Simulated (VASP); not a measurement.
# Ta2O5 (C2) in VASP: notebook

Runs on Ta2O5. Level: r2SCAN. Tasks: single point.

Everything below comes from runs of VASP 6.6.1. Logs are shortened: lines on timing, memory, paths and dates and some standing lists are left out, and cuts for length are marked.

### 1 The cell of the first run

The structure is monoclinic, space group C2 (No. 5). The conventional cell has a = 6.028 Å, b = 5.129 Å, c = 5.768 Å, α = 90.00°, β = 118.22°, γ = 90.00°. Within 2.5 Å of Ta (site symmetry 1) lie 7 O at 1.88 to 2.37 Å. O (site symmetry 1) has 3 Ta at 1.91 to 2.36 Å and 5 O at 2.28 to 2.55 Å within 2.6 Å. Within 2.7 Å of O (site symmetry 1) lie 2 Ta at 1.88 to 1.99 Å and 6 O at 2.40 to 2.68 Å. Within 2.8 Å of O (site symmetry 2) lie 4 Ta at 2.14 to 2.37 Å and 6 O at 2.30 to 2.62 Å.

### 2 Single point, r2SCAN (atoms displaced along a vibrational mode)

File POSCAR:

```
Ta2O5
1.0
    3.0140615553     -2.5646497160      0.0080547645
    3.0140615553      2.5646497160      0.0080547645
   -2.7406136253      0.0000000000      5.0749196123
Ta O
2 5
Direct
    0.2272371742      0.1506346061      0.2903611710
    0.8493653939      0.7727628258      0.7096388290
    0.6314967484      0.2127624816      0.6455032324
    0.2274763186      0.1273080617      0.9586910855
    0.2818504886      0.7181495114      0.5000000000
    0.8726919383      0.7725236814      0.0413089145
    0.7872375184      0.3685032516      0.3544967676
```

File INCAR.step1:

```
SYSTEM = Ta2O5
  PREC = Accurate
  ENCUT = 520
  ISMEAR = 0
  SIGMA = 0.05
  LREAL = .False.
  LASPH = .True.
  NELM = 100
  NBANDS = 35
  GGA = PE
  ALGO = Normal
  EDIFF = 1E-4
  LWAVE = .True.
  LCHARG = .False.
```

File INCAR.step2:

```
SYSTEM = Ta2O5
  PREC = Accurate
  ENCUT = 520
  EDIFF = 1E-6
  ISMEAR = 0
  SIGMA = 0.05
  LREAL = .False.
  LASPH = .True.
  NELM = 100
  ALGO = Normal
  ISIF = 2
  LWAVE = .False.
  LCHARG = .True.
  METAGGA = R2SCAN
  LMIXTAU = .True.
  LELF = .True.
  LVHAR = .True.
  NBANDS = 35
  ISTART = 1
```

File KPOINTS:

```
regular mesh
0
Gamma
  6 6 6
  0 0 0
```

Potentials or basis: VASP PAW PBE potentials, release 64 (Ta_pv, O).

The run is started by

```
> cat potpaw_PBE.64/Ta_pv/POTCAR potpaw_PBE.64/O/POTCAR > POTCAR
> cp INCAR.step1 INCAR
> mpirun -np 1 vasp_std > vasp.out
> cp INCAR.step2 INCAR
> mpirun -np 1 vasp_std > vasp.out
```

OUTCAR:

```text
SYSTEM = Ta2O5
   PREC = Accurate
   ENCUT = 520
   EDIFF = 1E-6
   ISMEAR = 0
   LREAL = .False.
   LASPH = .True.
   NELM = 100
   ISIF = 2
   METAGGA = R2SCAN
   ISTART = 1

 ion  position               nearest neighbor table
   1  0.227  0.151  0.290-   4 1.88   7 1.91   6 1.99   3 2.05   5 2.14   7 2.36   5 2.37   2 3.03
                             2 3.36   2 3.36   2 3.37
   2  0.849  0.773  0.710-   6 1.88   3 1.91   4 1.99   7 2.05   5 2.14   3 2.36   5 2.37   1 3.03
                             1 3.36   1 3.36   1 3.37
   3  0.631  0.213  0.646-   2 1.91   1 2.05   2 2.36
   4  0.227  0.127  0.959-   1 1.88   2 1.99
   5  0.282  0.718  0.500-   2 2.14   1 2.14   2 2.37   1 2.37
   6  0.873  0.773  0.041-   2 1.88   1 1.99
   7  0.787  0.369  0.354-   1 1.91   2 2.05   1 2.36

  LATTYP: Found a base centered monoclinic cell.
 ALAT       =     6.0281446361
 B/A-ratio  =     0.8508918982
 C/A-ratio  =     0.9567867228
 COS(beta)  =    -0.4728168814

  Lattice vectors:

 A1 = (   3.0140615553,  -2.5646497160,   0.0080547645)
 A2 = (   3.0140615553,   2.5646497160,   0.0080547645)
 A3 = (  -2.7406136253,   0.0000000000,   5.0749196123)

Analysis of symmetry for initial positions (statically):
=====================================================================
 Subroutine PRICEL returns:
 Original cell was already a primitive cell.

 Routine SETGRP: Setting up the symmetry group for a
 base centered monoclinic supercell.

 Subroutine GETGRP returns: Found  2 space group operations
 (whereof  2 operations were pure point group operations)
 out of a pool of  4 trial point group operations.

The static configuration has the point symmetry C_2 .

Analysis of symmetry for dynamics (positions and initial velocities):
=====================================================================
 Subroutine PRICEL returns:
 Original cell was already a primitive cell.

 Routine SETGRP: Setting up the symmetry group for a
 base centered monoclinic supercell.

 Subroutine GETGRP returns: Found  2 space group operations
 (whereof  2 operations were pure point group operations)
 out of a pool of  4 trial point group operations.

The dynamic configuration has the point symmetry C_2 .

 Subroutine INISYM returns: Found  2 space group operations
 (whereof  2 operations are pure point group operations),
 and found     1 'primitive' translations

----------------------------------------------------------------------------------------

                                     Primitive cell

  volume of cell :      78.5716

  direct lattice vectors                    reciprocal lattice vectors
     3.014061555 -2.564649716  0.008054765     0.165650051 -0.194958398  0.089456154
     3.014061555  2.564649716  0.008054765     0.165650051  0.194958398  0.089456154
    -2.740613625  0.000000000  5.074919612    -0.000525830  0.000000000  0.196763492

  length of vectors
     3.957532072  3.957532072  5.767648751     0.271018671  0.271018671  0.196764194

  position of ions in fractional coordinates (direct lattice)
     0.227237174  0.150634606  0.290361171
     0.849365394  0.772762826  0.709638829
     0.631496748  0.212762482  0.645503232
     0.227476319  0.127308062  0.958691085
     0.281850489  0.718149511  0.500000000
     0.872691938  0.772523681  0.041308915
     0.787237518  0.368503252  0.354496768

  ion indices of the primitive-cell ions
   primitive index   ion index
                 1           1
                 2           2
                 3           3
                 4           4
                 5           5
                 6           6
                 7           7

----------------------------------------------------------------------------------------

 KPOINTS: regular mesh

Automatic generation of k-mesh.
 Grid dimensions read from file:
 generate k-points for:    6    6    6

 Generating k-lattice:

  Cartesian coordinates                     Fractional coordinates (reciprocal lattice)
     0.027608342 -0.032493066  0.014909359     0.166666667  0.000000000 -0.000000000
     0.027608342  0.032493066  0.014909359     0.000000000  0.166666667 -0.000000000
    -0.000087638  0.000000000  0.032793915     0.000000000  0.000000000  0.166666667

  Length of vectors
     0.045169778  0.045169778  0.032794032

  Shift w.r.t. Gamma in fractional coordinates (k-lattice)
     0.000000000  0.000000000  0.000000000

 Subroutine IBZKPT returns following result:
 ===========================================

 Found     68 irreducible k-points:

 Following reciprocal coordinates:
            Coordinates               Weight
  0.000000  0.000000  0.000000      1.000000
  0.166667  0.000000  0.000000      4.000000
  0.333333  0.000000  0.000000      4.000000
  0.500000  0.000000  0.000000      2.000000
  0.166667  0.166667  0.000000      2.000000
  0.333333  0.166667  0.000000      4.000000
[... 16 lines left out ...]
 -0.333333  0.166667  0.166667      4.000000
 -0.166667  0.166667  0.166667      4.000000
 [... further k-points ...]
   k-points           NKPTS =     68   k-points in BZ     NKDIM =     68   number of bands    NBANDS=     35
   number of dos      NEDOS =    301   number of ions     NIONS =      7
   total plane-waves  NPLWV =  43200
   dimension x,y,z NGX =    30 NGY =   30 NGZ =   48
   dimension x,y,z NGXF=    60 NGYF=   60 NGZF=   96
   ions per type =               2   5
   NGX,Y,Z   is equivalent  to a cutoff of  12.60, 12.60, 13.84 a.u.
   NGXF,Y,Z  is equivalent  to a cutoff of  25.20, 25.20, 27.67 a.u.
 SYSTEM =  Ta2O5
   PREC   = accura    normal or accurate (medium, high low for compatibility)
   ISTART =      1    job   : 0-new  1-cont  2-samecut
   ICHARG =      0    charge: 1-file 2-atom 10-const
   ISPIN  =      1    spin polarized calculation?
   LNONCOLLINEAR =      F non collinear calculations
   LSORBIT =      F    spin-orbit coupling
   LASPH  =      T    aspherical Exc in radial PAW
   ENCUT  =  520.0 eV  38.22 Ry    6.18 a.u.   7.36  7.36 10.72*2*pi/ulx,y,z
   NELM   =    100;   NELMIN=  2; NELMDL=  0     # of ELM steps
   EDIFF  = 0.1E-05   stopping-criterion for ELM
   LREAL  =      F    real-space projection
   EDIFFG = 0.1E-04   stopping-criterion for IOM
   NSW    =      0    number of steps for IOM
   IBRION =     -1    ionic relax: 0-MD 1-quasi-New 2-CG
   NFREE  =      0    steps in history (QN), initial steepest desc. (CG)
   ISIF   =      2    stress and relaxation
   ISYM   =      2    0-nonsym 1-usesym 2-fastsym
   POTIM  = 0.5000    time-step for ionic-motion
   TEBEG  =    0.0;   TEEND  =   0.0 temperature during run
   PSTRESS=    0.0 pullay stress
   NELECT =      52.0000    total number of electrons
   NUPDOWN=      -1.0000    fix difference up-down
   EMIN   =  10.00;   EMAX   =-10.00  energy-range for DOS
   EFERMI =   0.00;   METHOD = LEGACY
   ISMEAR =     0;   SIGMA  =   0.05  broadening in eV -4-tet -1-fermi 0-gaus
   EFERMI_NEDOS =   21; number of points for ismear=-14 and -15
   IALGO  =     38    algorithm
   IMIX   =      4    mixing-type and parameters
     AMIX     =   0.40;   BMIX     =  1.00
     AMIX_MAG =   1.60;   BMIX_MAG =  1.00
  volume/ion in A,a.u.               =      11.22        75.75
  Fermi-wavevector in a.u.,A,eV,Ry     =   1.426661  2.695998 27.692768  2.035361
  Thomas-Fermi vector in A             =   2.546914
   LORBIT       =      0    0 simple, 1 ext, 2 COOP (PROOUT), +10 PAW based schemes
   METAGGA = R2SCAN    functional components
   LHFCALC =     F    Hartree Fock is set to
   AEXX    =    0.0000 exact exchange contribution
   IVDW    =     0    specifies the selected vdW correction
   LEPSILON=     F    determine dielectric tensor
   LRPA    =     F    only Hartree local field effects (RPA)
 non-spin polarized calculation
 Gauss-broadening in eV      SIGMA  =   0.05
  energy-cutoff  :      520.00
  volume of cell :       78.57
 maximum number of plane-waves:      2136
 NGX is ok and might be reduce to    30
   NGX = 15   NGY = 15   NGZ = 21

 number of electron      51.9999993 magnetization

 Free energy of the ion-electron system (eV)
  ---------------------------------------------------
  ext. energy  EPLUGINS =         0.00000000
  ---------------------------------------------------
  free energy    TOTEN  =      -145.67795716 eV

  energy without entropy =     -145.67795716  energy(sigma->0) =     -145.67795716

 E-fermi :   3.1944     XC(G=0): -12.1100

 val. band max:        2.8847261037   @ k =   0.0000   0.0000   0.0000
 cond. band min:       5.7120177382   @ k =   0.5000   0.0000   0.0000
 fundamental gap:      2.8272916345
 Fermi energy:         3.1944356146

 k-point     1 :       0.0000    0.0000    0.0000
  band No.  band energies     occupation
      1     -33.3020      2.00000
      2     -33.0999      2.00000
      3     -32.9606      2.00000
      4     -32.9430      2.00000
      5     -32.8722      2.00000
      6     -32.7029      2.00000
[... 27 lines left out ...]
     34       9.7596      0.00000
     35      10.8367      0.00000

 k-point     2 :       0.1667    0.0000    0.0000
  band No.  band energies     occupation
      1     -33.2858      2.00000
      2     -33.1037      2.00000
      3     -32.9715      2.00000
      4     -32.9521      2.00000
      5     -32.8692      2.00000
      6     -32.7231      2.00000
[... 27 lines left out ...]
     34       9.8510      0.00000
     35      10.6629      0.00000

 k-point     3 :       0.3333    0.0000    0.0000
  band No.  band energies     occupation
      1     -33.2523      2.00000
      2     -33.1037      2.00000
      3     -32.9984      2.00000
      4     -32.9747      2.00000
      5     -32.8585      2.00000
      6     -32.7669      2.00000
[... 27 lines left out ...]
     34      10.0884      0.00000
     35      10.6547      0.00000
[... 723 lines left out ...]
 k-point    23 :      -0.3333    0.1667    0.1667
  band No.  band energies     occupation
      1     -33.2798      2.00000
      2     -33.1027      2.00000
      3     -33.0277      2.00000
      4     -32.9477      2.00000
      5     -32.9041      2.00000
      6     -32.7114      2.00000
[... 27 lines left out ...]
     34      10.1304      0.00000
     35      10.5581      0.00000

 k-point    24 :      -0.1667    0.1667    0.1667
  band No.  band energies     occupation
      1     -33.2733      2.00000
      2     -33.0994      2.00000
      3     -32.9997      2.00000
      4     -32.9532      2.00000
      5     -32.8780      2.00000
      6     -32.7265      2.00000
[... 27 lines left out ...]
     34      10.1524      0.00000
     35      10.7111      0.00000

 [... further k-points ...]

------------------------ aborting loop because EDIFF is reached ----------------------------------------

  FORCE on cell =-STRESS in cart. coord.  units (eV):
  Direction    XX          YY          ZZ          XY          YZ          ZX
  --------------------------------------------------------------------------------------
  -------------------------------------------------------------------------------------
  Total        0.5841678      0.9576597      2.1848625      0.0000000      0.0000000      0.1524312
  in kB       11.9119414     19.5279276     44.5521890      0.0000000      0.0000000      3.1082714
  external PRESSURE =      25.3306860 kB  Pullay stress =       0.0000000 kB

 VOLUME and BASIS-vectors are now :
 -----------------------------------------------------------------------------
  energy-cutoff  :      520.00
  volume of cell :       78.57
      direct lattice vectors                 reciprocal lattice vectors
     3.014061555 -2.564649716  0.008054765     0.165650051 -0.194958398  0.089456154
     3.014061555  2.564649716  0.008054765     0.165650051  0.194958398  0.089456154
    -2.740613625  0.000000000  5.074919612    -0.000525830  0.000000000  0.196763492

 POSITION                                       TOTAL-FORCE (eV/Angst)
 -----------------------------------------------------------------------------------
      0.34316     -0.19646      1.47660         0.068133      0.042370      0.911708
      2.94435     -0.19646      3.61443        -0.068133      0.042370     -0.911708
      0.77557     -1.07391      3.28268         0.098202      0.120396      0.072964
     -1.55806     -0.25690      4.86814         0.123162     -0.237327     -0.088415
      1.64375      1.11895      2.54551         0.000000      0.149121      0.000000
      4.84557     -0.25690      0.22289        -0.123162     -0.237327      0.088415
      2.51194     -1.07391      1.80835        -0.098202      0.120396     -0.072964
 -----------------------------------------------------------------------------------
    total drift:                                0.000000     -0.001465     -0.000000

  FREE ENERGIE OF THE ION-ELECTRON SYSTEM (eV)
  ---------------------------------------------------
  free  energy   TOTEN  =      -145.6779571564 eV

  energy  without entropy=     -145.6779571564  energy(sigma->0) =     -145.67795716
```

It took 17 min on 1 thread of Intel Xeon 8259CL, shared host; peak memory 0.31 GiB.

What came out:

```yaml
Free_energy: -145.6780 eV
Pressure: 2.5 GPa
Largest_force: 0.915 eV/Å
Band_gap_on_the_k_mesh: 2.83 eV (least direct gap 3.33 eV)
```

Forces on the atoms (eV/Å):
```
Ta   0.068  0.042  0.912
Ta  -0.068  0.042 -0.912
O    0.098  0.120  0.073
O    0.123 -0.237 -0.088
O    0.000  0.149  0.000
O   -0.123 -0.237  0.088
O   -0.098  0.120 -0.073
```

Stress tensor (GPa, compression positive):
```
1.19 0.00 0.31
0.00 1.95 0.00
0.31 0.00 4.46
```

Caveat: the cell differs from its parent crystal (atoms displaced along a vibrational mode); the PAW data sets were made with another functional, which shifts forces and pressure a little; spin-orbit coupling is left out, which moves the levels of the heavy elements. A k mesh can miss the band edges.

(Continued in part 2 of 3.)
